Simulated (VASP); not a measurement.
A run of VASP 6.6.1:

File INCAR:

```
PREC     = Accurate       # precision mode
ENCUT    = 520            # plane-wave cutoff, eV
EDIFF    = 1E-7           # SCF threshold, eV
ISMEAR   = -1             # smearing method
SIGMA    = 0.05           # smearing width, eV
LREAL    = False          # projectors in reciprocal space
LASPH    = True           # aspherical terms in the spheres
NELM     = 60             # most SCF steps
ALGO     = Normal         # electronic algorithm
ISIF     = 2              # what is computed and relaxed
LWAVE    = False          # write WAVECAR
LCHARG   = True           # write CHGCAR
LELF     = True           # ELF
LVHAR    = True         
NBANDS   = 16             # bands
```

File KPOINTS:

```
Automatic mesh
0
Gamma
  8 8 4
```

File POSCAR:

```
Si
1.0
    3.8817353141      0.0000000000      0.0000000000
   -1.9408676571      3.3616813928      0.0000000000
    0.0000000000      0.0000000000      6.4159555303
Si
4
Direct
    0.6666666667      0.3333333333      0.9369905000
    0.3333333333      0.6666666667      0.4369905000
    0.6666666667      0.3333333333      0.5630095000
    0.3333333333      0.6666666667      0.0630095000
```

Potentials or basis: VASP PAW LDA potentials, release 64 (Si).

Run with:

```sh
$ cat potpaw_LDA.64/Si/POTCAR > POTCAR
$ mpirun -np 1 vasp_std > vasp.out
```

Hardware: 1 thread of Intel(R) Xeon(R) 6975P-C (Granite Rapids) (shared host).

Q: How long does it take, and how much memory?

A: Run time: 15 s on 1 thread of Intel(R) Xeon(R) 6975P-C (Granite Rapids), with other jobs on the host, peak memory 0.17 GiB. Counts: scf iterations 12, k points 30.
